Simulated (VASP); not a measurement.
# WS2 (Tungstenite) with PBE + D3(BJ): from relaxation to properties, part 9 of 9

How well does PBE + D3(BJ) reproduce what experiment finds for WS2 (Tungstenite)? The cell is relaxed first, and properties follow on it. The start is a cell from a database of measured crystal structures.

VASP 6.6.1, plane waves and PAW; the level of theory is named at each step.

Still holding for the runs below: Spin-orbit coupling is off here; with elements this heavy it splits and shifts levels by tenths of an eV or more.

So far, gap on the k-mesh (eV): step 2 (relaxing cell and atoms (PBE + D3(BJ)), PBE with D3(BJ)) 1.01; step 8 (dielectric tensor and Born charges (PBE + D3(BJ)), PBE with D3(BJ)) 0.906; step 9 (optical spectrum (PBE + D3(BJ)), PBE with D3(BJ)) 0.973; step 10 (core-level energies (PBE + D3(BJ)), PBE with D3(BJ)) 1.01; step 12 (starting orbitals for the hybrid, PBE) 0.973.

## (14) Bands along the symmetry lines (TB-mBJ) (continued)

Level of this step: TB-mBJ; plane waves and PAW (W, S) (VASP).

Parts of OUTCAR (step 14):

```text
   NELECT =      36.0000    total number of electrons

 E-fermi :   6.9381

 k-point     1 :       0.0000    0.0000    0.0000
  band No.  band energies     occupation
    ...
     14       4.3159      2.00000
     15       4.3159      2.00000
     16       5.1115      2.00000
     17       5.5308      2.00000
     18       6.7190      2.00000
     19       9.0672      0.00000
     20       9.0672      0.00000
     21       9.1698      0.00000
     22       9.1698      0.00000
     23       9.1955      0.00000
    ...

  Total       55.0847910     55.0847909     45.0551558      0.0000000      0.0000000     -0.0000000
  in kB      848.4637648    848.4637648    693.9786189      0.0000000      0.0000000     -0.0000000
  external PRESSURE =     796.9687162 kB  Pullay stress =       0.0000000 kB

 POSITION                                       TOTAL-FORCE (eV/Angst)
 -----------------------------------------------------------------------------------
     -0.00000      1.81788      3.02877        -0.000000      0.000000      0.000000
      1.57433      0.90894      9.08632         0.000000     -0.000000      0.000000
     -0.00000      1.81788      7.51255        -0.000000     -0.000000      1.308193
      1.57433      0.90894      1.45500        -0.000000     -0.000000      1.308193
     -0.00000      1.81788     10.66009        -0.000000      0.000000     -1.308193
      1.57433      0.90894      4.60254        -0.000000      0.000000     -1.308193
 -----------------------------------------------------------------------------------
    total drift:                               -0.000000      0.000000     -0.000000

  FREE ENERGIE OF THE ION-ELECTRON SYSTEM (eV)
  ---------------------------------------------------
  free  energy   TOTEN  =      1779.7411230275 eV

  energy  without entropy=     1779.7411230275  energy(sigma->0) =     1779.74112303

[... 9 parts as in an earlier step ...]

[... 8 further parts left out ...]
```

This functional is a potential without an energy, so its energies, forces and stress mean nothing and are not read.

This step gave:

| Property | Result |
| --- | --- |
| SCF cycles | 54 |
| bands | 34 |
| irreducible k-points | 16 |
| Fermi energy | 6.938 eV |
| least gap on mesh and path | 1.145 eV |
| least direct gap on mesh and path | 1.974 eV |
| conduction bottom at k | 0.1778, 0.1778, 0 |

The electronic bands at the labelled points (eV, zero at the valence-band top; v1 is the highest filled band, c1 the lowest empty one):

```
          point     v4     v3     v2     v1    c1    c2    c3    c4
              Γ  -2.40  -1.61  -1.19   0.00  2.35  2.35  2.45  2.45
0.53 of the way  -2.63  -2.14  -1.73  -1.54  1.55  1.89  2.13  2.44
              M  -2.19  -1.96  -1.73  -1.53  2.38  2.43  2.77  3.01
0.47 of the way  -3.21  -2.81  -1.26  -1.01  2.07  2.19  2.95  3.00
              K  -3.12  -3.12  -0.73  -0.54  1.43  1.43  2.33  3.37
0.53 of the way  -2.33  -1.97  -1.53  -1.48  1.18  1.95  2.09  2.38
              Γ  -2.40  -1.61  -1.19   0.00  2.35  2.35  2.45  2.45
0.47 of the way  -2.41  -2.15  -0.77  -0.07  2.36  2.36  2.44  2.44
              A  -2.44  -2.44  -0.32  -0.32  2.40  2.40  2.40  2.40
0.47 of the way  -2.47  -2.47  -1.40  -1.40  1.91  1.91  2.02  2.02
              L  -2.07  -2.07  -1.62  -1.62  2.40  2.40  2.91  2.91
0.53 of the way  -3.10  -3.10  -1.05  -1.05  2.04  2.04  2.99  2.99
              H  -3.33  -3.33  -0.65  -0.65  1.43  1.43  2.86  2.86
0.47 of the way  -2.33  -2.33  -1.55  -1.55  1.54  1.54  2.39  2.39
              A  -2.44  -2.44  -0.32  -0.32  2.40  2.40  2.40  2.40
      jump to L  -2.07  -2.07  -1.62  -1.62  2.40  2.40  2.91  2.91
0.53 of the way  -2.16  -1.99  -1.70  -1.55  2.38  2.42  2.81  2.98
              M  -2.19  -1.96  -1.73  -1.53  2.38  2.43  2.77  3.01
      jump to K  -3.12  -3.12  -0.73  -0.54  1.43  1.43  2.33  3.37
0.47 of the way  -3.20  -3.20  -0.71  -0.57  1.43  1.43  2.46  3.35
              H  -3.33  -3.33  -0.65  -0.65  1.43  1.43  2.86  2.86
```

Of the projections kept (W, S), the largest for each band there; the rest of the weight can lie on other orbitals:

| point | v4 | v3 | v2 | v1 | c1 | c2 | c3 | c4 |
| --- | --- | --- | --- | --- | --- | --- | --- | --- |
| Γ | W 0.58 | S 0.91 | W 0.86 | W 0.71 | S 0.55 | S 0.55 | W 0.57 | W 0.57 |
| M | S 0.81 | S 0.79 | W 0.72 | W 0.77 | W 0.98 | W 0.97 | W 0.91 | W 0.92 |
| K | S 0.67 | S 0.67 | W 0.85 | W 0.82 | W 0.96 | W 0.96 | W 0.80 | W 0.81 |
| Γ | W 0.58 | S 0.91 | W 0.86 | W 0.71 | S 0.55 | S 0.55 | W 0.57 | W 0.57 |
| A | W 0.57 | W 0.57 | W 0.68 | W 0.68 | W 0.51 | W 0.51 | W 0.51 | W 0.51 |
| L | S 0.80 | S 0.80 | W 0.75 | W 0.75 | W 0.97 | W 0.97 | W 0.91 | W 0.91 |

The gap moves by +0.25 eV against PBE with D3(BJ).

## (15) Outcome

```json
{
 "relaxed volume": "17.34 Å³/atom",
 "relaxed conventional cell a, b, c": "3.149, 3.149, 12.115 Å; angles 90.0, 90.0, 120.0°",
 "space group after relaxing, within 0.02 Å": "P6_3/mmc (No. 194)",
 "band gap": "0.898 eV, indirect (least direct gap of that run 1.84 eV)",
 "gap among the points of the DOS mesh alone, an upper bound": "0.973 eV",
 "highest zone-centre mode": "441 cm⁻¹",
 "electronic dielectric constant, mean": "11.6",
 "strongest peak of ε2, mean over directions": "2.79 eV",
 "ε1 at zero frequency, no local fields, mean": "13.0",
 "shallowest level of the frozen cores": "W1 4f, 29.2 eV deep",
 "band gap (PBE + D3(BJ) + SOC)": "0.855 eV, indirect (least direct gap of that run 1.65 eV)",
 "band gap (HSE06)": "1.51 eV, indirect (least direct gap of that run 2.32 eV)",
 "band gap (TB-mBJ)": "1.15 eV, indirect (least direct gap of that run 1.97 eV)"
}
```

With PBE + D3(BJ), WS2 (Tungstenite) relaxes to 17.34 Å³/atom in space group P6_3/mmc (held by the symmetry of the run) and has an indirect gap of 0.898 eV (1.51 eV with HSE06). Against the listed cell the volume lies -2.0 % (a -0.1 %, c -1.7 %). Dielectric tensor and Born charges (PBE + D3(BJ)): Mean Born effective charge: W1 -0.5566, S3 0.2783 e. Bands along the symmetry lines (PBE + D3(BJ) + SOC): The path shows an indirect gap of 0.85 eV (valence top at Γ, conduction bottom between K and Γ). The least direct gap is 1.65 eV. Band structure (HSE06): The path shows an indirect gap of 1.51 eV (valence top at Γ, conduction bottom between K and Γ). The least direct gap is 2.32 eV. Bands along the symmetry lines (TB-mBJ): The path shows an indirect gap of 1.15 eV (valence top at Γ, conduction bottom between K and Γ). The least direct gap is 1.97 eV. The other levels ran on the cell relaxed with PBE + D3(BJ), and without spin-orbit coupling unless named. Semilocal functionals usually underestimate gaps. Modes at Γ alone can't show that the crystal is stable at other wave vectors, and the LO-TO splitting is not included. No search among competing phases was made, and a listed structure need not be the one stable at ambient conditions. All values are for a static lattice at zero temperature.

Calculation against experiment:

| quantity | measured | PBE with D3(BJ) |
| --- | --- | --- |
| lattice constant a (Å) | 3.1532 | 3.149 (-0.1 %) |
| lattice constant c (Å) | 12.323 | 12.115 (-1.7 %) |
| Raman mode, A1g (out-of-plane) (cm⁻¹) | 421 | 425 (+1.1 %) |

Measured values from arxiv:1208.1325 (2012).

Verdict: The lattice constant a is off by -0.1 %: good agreement. The lattice constant c is off by -1.7 %: fair agreement. The Raman mode is off by +1.1 %: good agreement. The grades are ours: good and fair within 0.7 and 1.5 % for the lattice constant a, 0.8 and 2 % for the lattice constant c and 3 and 7 % for the Raman mode. 1 further measured lines are left out: they lack a usable label, or no computed mode of their label or degeneracy could be paired (by label, or within 15 % without labels). Zero-point motion and thermal expansion (measured at up to 300 K) are not in the computed lattice constants and Raman mode.

Wall times in the study that this comes from, which may hold more runs than are used here (VASP, WS2, 6 atoms, cutoff 400 eV), all on 4 MPI ranks of Intel Xeon 6975P-C (Granite Rapids), shared host:

| run | level | k-mesh | runs | wall time |
| --- | --- | --- | --- | --- |
| cell relaxation | PBE+D3(BJ) | 7×7×2 | 2 | 7.4 to 41 s each |
| SCF | PBE+D3(BJ) | 7×7×2 | 2 | 6.6 to 8 s each |
| SCF and bands | PBE+D3(BJ) | 7×7×2 | 1 | 29 s |
| SCF and DOS | PBE+D3(BJ) | 10×10×3 | 1 | 14 s |
| finite displacements | PBE+D3(BJ) | 16×16×4 | 1 | 7.5 min |
| dielectric response | PBE+D3(BJ) | 18×18×4 | 1 | 7.5 min |
| SCF and optical response | PBE+D3(BJ) | 10×10×3 | 1 | 24 s |
| SCF and bands | PBE+D3(BJ), spin-orbit | 6×6×2 | 1 | 2.8 min |
| SCF | PBE | 5×5×2 | 1 | 6.4 s |
| SCF and bands | HSE06 | 5×5×2 | 1 | 13 min |
| SCF and bands | TB-mBJ | 7×7×2 | 1 | 74 s |

[Lines on the potential files, build, host, timing and source positions are cut from VASP's logs without a mark.]

[Logs are printed without paths, hosts, clocks, repeated set-up lines and the standing remarks that a program may print on its own settings, such as how far it seeks lower states.]

[Hosts, paths, dates, database ids (printed as entryN), source tags and the programs' standing remarks are cut or masked in the printed files.]

[A measured line is paired with the nearest computed mode of its activity, which favours agreement.]

[In band tables of VASP the shares of atoms and orbitals are scaled to a sum of 1 inside the atoms' spheres.]
